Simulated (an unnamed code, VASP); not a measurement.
# Cross-check of GaSe between VASP and the unnamed code, part 2 of 2

Aim: how closely do two programs agree when they are given the same cell, functional and k mesh? Of the first pair: The cell is taken from a series of runs on this material, whose earlier steps may have relaxed, scaled, displaced or heated it; both programs get it as it stands.

VASP 6.6.1 and the unnamed code.

So far: The structure; VASP: relaxation of cell and atoms, LDA; the unnamed code: relaxation of cell and atoms, LDA; Differences.

## Step 5: unnamed code: relaxation, LDA

Level of this step: the unnamed code beside VASP: Kohn-Sham DFT, plane waves, LDA (unnamed code).

The two programs are compared at the cell with which this relaxation starts, whose forces are those of its first step.

The structure compared here is the start of the unnamed-code relaxation; VASP solves that cell, so the two are compared at the walk's first step.

input.yaml reads:

```yaml
crystal:
  lattice:
    - [1.8479877021, 1.0669361973, 7.7771797354]
    - [-1.8479877021, 1.0669361973, 7.7771797354]
    - [0.0, -2.1338723945, 7.7771797354]
  atoms:
    - { symbol: Ga, position: [0.9485520478, 0.9485520478, 0.9485520478] }
    - { symbol: Ga, position: [0.0510725404, 0.0510725404, 0.0510725404] }
    - { symbol: Se, position: [0.2324396323, 0.2324396323, 0.2324396323] }
    - { symbol: Se, position: [0.4339357795, 0.4339357795, 0.4339357795] }
kpoints:
  mp_grid: { grid: [9, 9, 9] }
hamiltonian:
  xc: lda
scf:
  occupations: { method: fixed }
output:
  forces: true
  stress: true
  eigenvalues: true
relax:
  adjacent_minimum: "off"
  f_tol: 0.001
  max_steps: 60
  cell: { stress_tol: 0.01, fix: [volume] }
```

Launch:

```
$ dft run input.yaml --threads 8 --pin off --max-ram 14336MiB --backend cpu --events-out ev --progress --plain --runs-dir out
```

Numbers of over 12 decimals in the logs are rounded to 6 here.

Log:

```text
[...]
Crystal: 4 atoms, lattice volume = 92.005 Å³
Basis set: ecut = 420 eV, 1789 PW (Γ), FFT grids on a1−a3, a2−a3, a3
Bands: 35, of which v1, the nominal top of the filled ones, is band 29 counted from 1 (28 counted from 0)
Symmetry: 6 space group operations
[...]
k-points: 85 of 729 (time reversal used)
[...]
cell:  # Å, volume = 92.0049 Å³
    - [1.853084, 1.069879, 7.734458]
    - [-1.853084, 1.069879, 7.734458]
    - [-7.916026300995934e-19, -2.139758, 7.734458]
  atoms:
    - { symbol: Ga, position: [0.948100, 0.948100, 0.948100] }
    - { symbol: Ga, position: [0.051511, 0.051511, 0.051511] }
    - { symbol: Se, position: [0.231427, 0.231427, 0.231427] }
    - { symbol: Se, position: [0.434962, 0.434962, 0.434962] }
[key lines of the parts left out:]
SCF converged after 6 iterations
Free energy (F): -18182.659990 eV
Fermi energy:    7.944022 eV
P = ⅓ Tr σ = 0.4539 GPa (4.539 kbar)
```

Run time: 5.5 s. Hardware: 8 threads of AMD EPYC 9R45 (Zen 5), shared host; peak memory 0.68 GiB.

## Step 6: VASP: single point, LDA, start cell, pair 2

The same cell, functional (in two slightly different forms) and mesh now go to VASP, with its own data sets.

INCAR reads:

```
SYSTEM = GaSe
PREC = Accurate
ENCUT = 400
EDIFF = 1E-06
NELM = 120
ISMEAR = 0
SIGMA = 0.01
LREAL = .FALSE.
ALGO = Normal
GGA = CA
NBANDS = 25
LORBIT = 11
LWAVE = .FALSE.
LCHARG = .FALSE.
ISIF = 2
LASPH = .TRUE.
GGA_COMPAT = .FALSE.
EFERMI = MIDGAP
KPAR = 2
```

POSCAR reads:

```
GaSe
1.0
    1.8479880000      1.0669360000      7.7771800000
   -1.8479880000      1.0669360000      7.7771800000
    0.0000000000     -2.1338720000      7.7771800000
Ga Se
2 2
Direct
    0.9485520030      0.9485520030      0.9485520030
    0.0510725396      0.0510725396      0.0510725396
    0.2324396075      0.2324396075      0.2324396075
    0.4339357796      0.4339357796      0.4339357796
```

KPOINTS reads:

```
Automatic mesh
0
Gamma
9 9 9
0 0 0
```

PAW data sets: Ga_d and Se (LDA family, release 64).

Launch:

```
$ mpirun -np 2 vasp_std
```

Log:

```text
[... set-up lines as in an earlier step ...]
 entering main loop
       N       E                     dE             d eps       ncg     rms          rms(c)
DAV:   1     0.249723049844E+03    0.24972E+03   -0.15863E+04  4291   0.185E+03
DAV:   2     0.120425732324E+02   -0.23768E+03   -0.23157E+03  4717   0.410E+02
DAV:   3    -0.171340165743E+02   -0.29177E+02   -0.28805E+02  5404   0.123E+02
DAV:   4    -0.180335976094E+02   -0.89958E+00   -0.89790E+00  4886   0.235E+01
[...]
DAV:  11    -0.176956710064E+02   -0.96318E-05   -0.93188E-05  5148   0.161E-01    0.157E-02
DAV:  12    -0.176956717220E+02   -0.71551E-06   -0.14665E-05  5332   0.118E-01    0.113E-02
DAV:  13    -0.176956720587E+02   -0.33671E-06   -0.32995E-06  3377   0.328E-02
   1 F= -.17695672E+02 E0= -.17695672E+02  d E =0.000000E+00
```

Hardware: 2 MPI ranks of AMD EPYC 7B13 (Zen 3), shared host.

Parts of OUTCAR (step 6):

```text
  Total        0.6557193      0.6557188      0.6097245      0.0000000     -0.0000000      0.0000000
  in kB       11.4187255     11.4187176     10.6177705      0.0000000     -0.0000000      0.0000000
  external PRESSURE =      11.1517378 kB  Pullay stress =       0.0000000 kB

 POSITION                                       TOTAL-FORCE (eV/Angst)
 -----------------------------------------------------------------------------------
      0.00000      0.00000     22.13118         0.000000      0.000000      0.058157
      0.00000      0.00000      1.19160         0.000000      0.000000     -0.059636
      0.00000      0.00000      5.42317         0.000000      0.000000     -0.157672
      0.00000      0.00000     10.12439         0.000000      0.000000      0.159150
 -----------------------------------------------------------------------------------
    total drift:                                0.000000     -0.000037     -0.000651

  FREE ENERGIE OF THE ION-ELECTRON SYSTEM (eV)
  ---------------------------------------------------
  free  energy   TOTEN  =       -17.6956720587 eV

  energy  without entropy=      -17.6956720587  energy(sigma->0) =      -17.69567206

[... 1 part as in an earlier step ...]

[... 2 further parts left out ...]
[key lines of the parts left out:]
E-fermi :   4.4404
```

The run ends at a pressure of 1.12 GPa, with forces up to 0.16 eV/Å.

## Step 7: Differences

What differs besides the data sets and the points named for the pairs above, as far as they apply: fixed occupations in the unnamed code, narrow Gaussian smearing in VASP; the data sets hold 58 valence electrons in the unnamed code (on its default PAW (the set named soft_2) files) and 38 in VASP; the cutoff is 420 eV in the unnamed code and 400 eV in VASP. Total energies have different zeros and are not compared.

Forces (eV/Å; atoms numbered as in POSCAR):

| atom | unnamed code x, y, z | VASP x, y, z |
| --- | --- | --- |
| Ga1 | 0.000, 0.000, 0.038 | 0.000, 0.000, 0.058 |
| Ga2 | 0.000, 0.000, -0.039 | 0.000, 0.000, -0.060 |
| Se3 | 0.000, 0.000, -0.116 | 0.000, 0.000, -0.158 |
| Se4 | 0.000, 0.000, 0.117 | 0.000, 0.000, 0.159 |

The forces differ by 19 meV/Å r.m.s., which is 27.5 % of the r.m.s. force of 0.069 eV/Å (both taken over all components).

## Step 8: Further runs

Further runs change the set-up of one program: the unnamed code's method, potentials or start, or VASP's data sets, cutoff or form of LDA. The table gives that difference for each run.

| run | r.m.s. force difference (meV/Å) |
| --- | --- |
| as above | 19 |
| VASP with the data sets Ga_sv_GW and Se and a cutoff of 530 eV | 16 |

## Step 9: unnamed code: relaxation, LDA

This run makes the geometry at which the two programs are then compared.

The structure compared here is the end of the unnamed-code relaxation.

This is the run of step 5 again, met here at its other cell.

## Step 10: VASP: single point, LDA, cell relaxed in part, pair 3

The same cell, functional (in two slightly different forms) and mesh now go to VASP, with its own data sets.

INCAR, as its differences from that of step 6:

```diff
@@ -2,3 +2,3 @@
 PREC = Accurate
-ENCUT = 400
+ENCUT = 500
 EDIFF = 1E-06
```

POSCAR reads:

```
GaSe
1.0
    1.8530844156      1.0698787862      7.7344579397
   -1.8530844156      1.0698787862      7.7344579397
    0.0000000000     -2.1397575724      7.7344579397
Ga Se
2 2
Direct
    0.9480998231      0.9480998231      0.9480998231
    0.0515111827      0.0515111827      0.0515111827
    0.2314272433      0.2314272433      0.2314272433
    0.4349617510      0.4349617510      0.4349617510
```

KPOINTS is that of step 6.

Launch:

```
$ mpirun -np 2 vasp_std
```

Log:

```text
[... set-up lines as in an earlier step ...]
 entering main loop
       N       E                     dE             d eps       ncg     rms          rms(c)
DAV:   1     0.268130899058E+03    0.26813E+03   -0.17966E+04  4291   0.210E+03
DAV:   2     0.149353013725E+02   -0.25320E+03   -0.24663E+03  4699   0.450E+02
DAV:   3    -0.169911009911E+02   -0.31926E+02   -0.31471E+02  5347   0.131E+02
DAV:   4    -0.180325153824E+02   -0.10414E+01   -0.10393E+01  4957   0.255E+01
[...]
DAV:  11    -0.177012384059E+02   -0.95280E-05   -0.88558E-05  5147   0.159E-01    0.160E-02
DAV:  12    -0.177012390394E+02   -0.63352E-06   -0.14352E-05  5180   0.118E-01    0.112E-02
DAV:  13    -0.177012393688E+02   -0.32940E-06   -0.33249E-06  3396   0.326E-02
   1 F= -.17701239E+02 E0= -.17701239E+02  d E =0.000000E+00
```

From OUTCAR (step 10):

```text
  Total        0.4221884      0.4221884      0.4223806      0.0000000      0.0000000      0.0000000
  in kB        7.3520074      7.3520074      7.3553554      0.0000000      0.0000000      0.0000000
  external PRESSURE =       7.3531234 kB  Pullay stress =       0.0000000 kB

 POSITION                                       TOTAL-FORCE (eV/Angst)
 -----------------------------------------------------------------------------------
      0.00000      0.00000     21.99911         0.000000     -0.000000      0.020608
      0.00000      0.00000      1.19523         0.000000     -0.000000     -0.020765
      0.00000      0.00000      5.36989         0.000000      0.000000     -0.040527
      0.00000      0.00000     10.09258         0.000000     -0.000000      0.040685
 -----------------------------------------------------------------------------------
    total drift:                               -0.000000      0.000000      0.000126

  FREE ENERGIE OF THE ION-ELECTRON SYSTEM (eV)
  ---------------------------------------------------
  free  energy   TOTEN  =       -17.7012393688 eV

  energy  without entropy=      -17.7012393688  energy(sigma->0) =      -17.70123937

[... 1 part as in an earlier step ...]

[... 2 further parts left out ...]
[key lines of the parts left out:]
E-fermi :   4.4340
```

The run ends at a pressure of 0.74 GPa, with forces up to 0.041 eV/Å.

## Step 11: Differences

What differs besides the data sets and the points named for the pairs above, as far as they apply: the data sets hold 58 valence electrons in the unnamed code (on its default PAW (the set named soft_2) files) and 38 in VASP; the unnamed code's pressure holds a Pulay correction, VASP's none. Total energies have different zeros and are not compared.

Both answers:

| quantity | unnamed code | VASP | difference |
| --- | --- | --- | --- |
| pressure (GPa) | 0.45 | 0.74 | -0.28 |
| gap on the k mesh (eV) | 0.949 | 0.951 | -0.002 |

The largest component of a force difference here is 41 meV/Å. A gap on the mesh is an upper bound, since the band edges may lie between its points.

## Step 12: Results

```
difference in volume (relaxation of cell and atoms, LDA)                  : -0.30 %
r.m.s. force difference (single point, LDA, start cell, pair 2)           : 19 meV/Å
r.m.s. force difference (single point, LDA, cell relaxed in part, pair 3) : 18 meV/Å
```

The r.m.s. force difference is 19 meV/Å (single point, LDA, start cell, pair 2), beyond the 12 meV/Å picked in this series as the mark of a large difference. The data sets hold unlike numbers of valence electrons (58 in the unnamed code and 38 in VASP), so part of the differences may come from the potentials. For single point, LDA, start cell, pair 2, no further run moves any of the tabulated differences by more than a quarter of its size. What causes the difference of the single point, LDA, cell relaxed in part, pair 3 pair stays open here. Such differences can come from data sets, numerical settings and the points named under the comparisons, not from the functional's error against experiment.

[Lines on the potential files, build, host, timing and source positions are cut from VASP's logs without a mark.]

[Logs are printed without paths, hosts, clocks, repeated set-up lines and the standing remarks that a program may print on its own settings, such as how far it seeks lower states.]

[Hosts, paths, dates, database ids (printed as entryN), source tags and the programs' standing remarks are cut or masked in the printed files.]

[VASP runs that did not converge can be left out without a line of their own.]
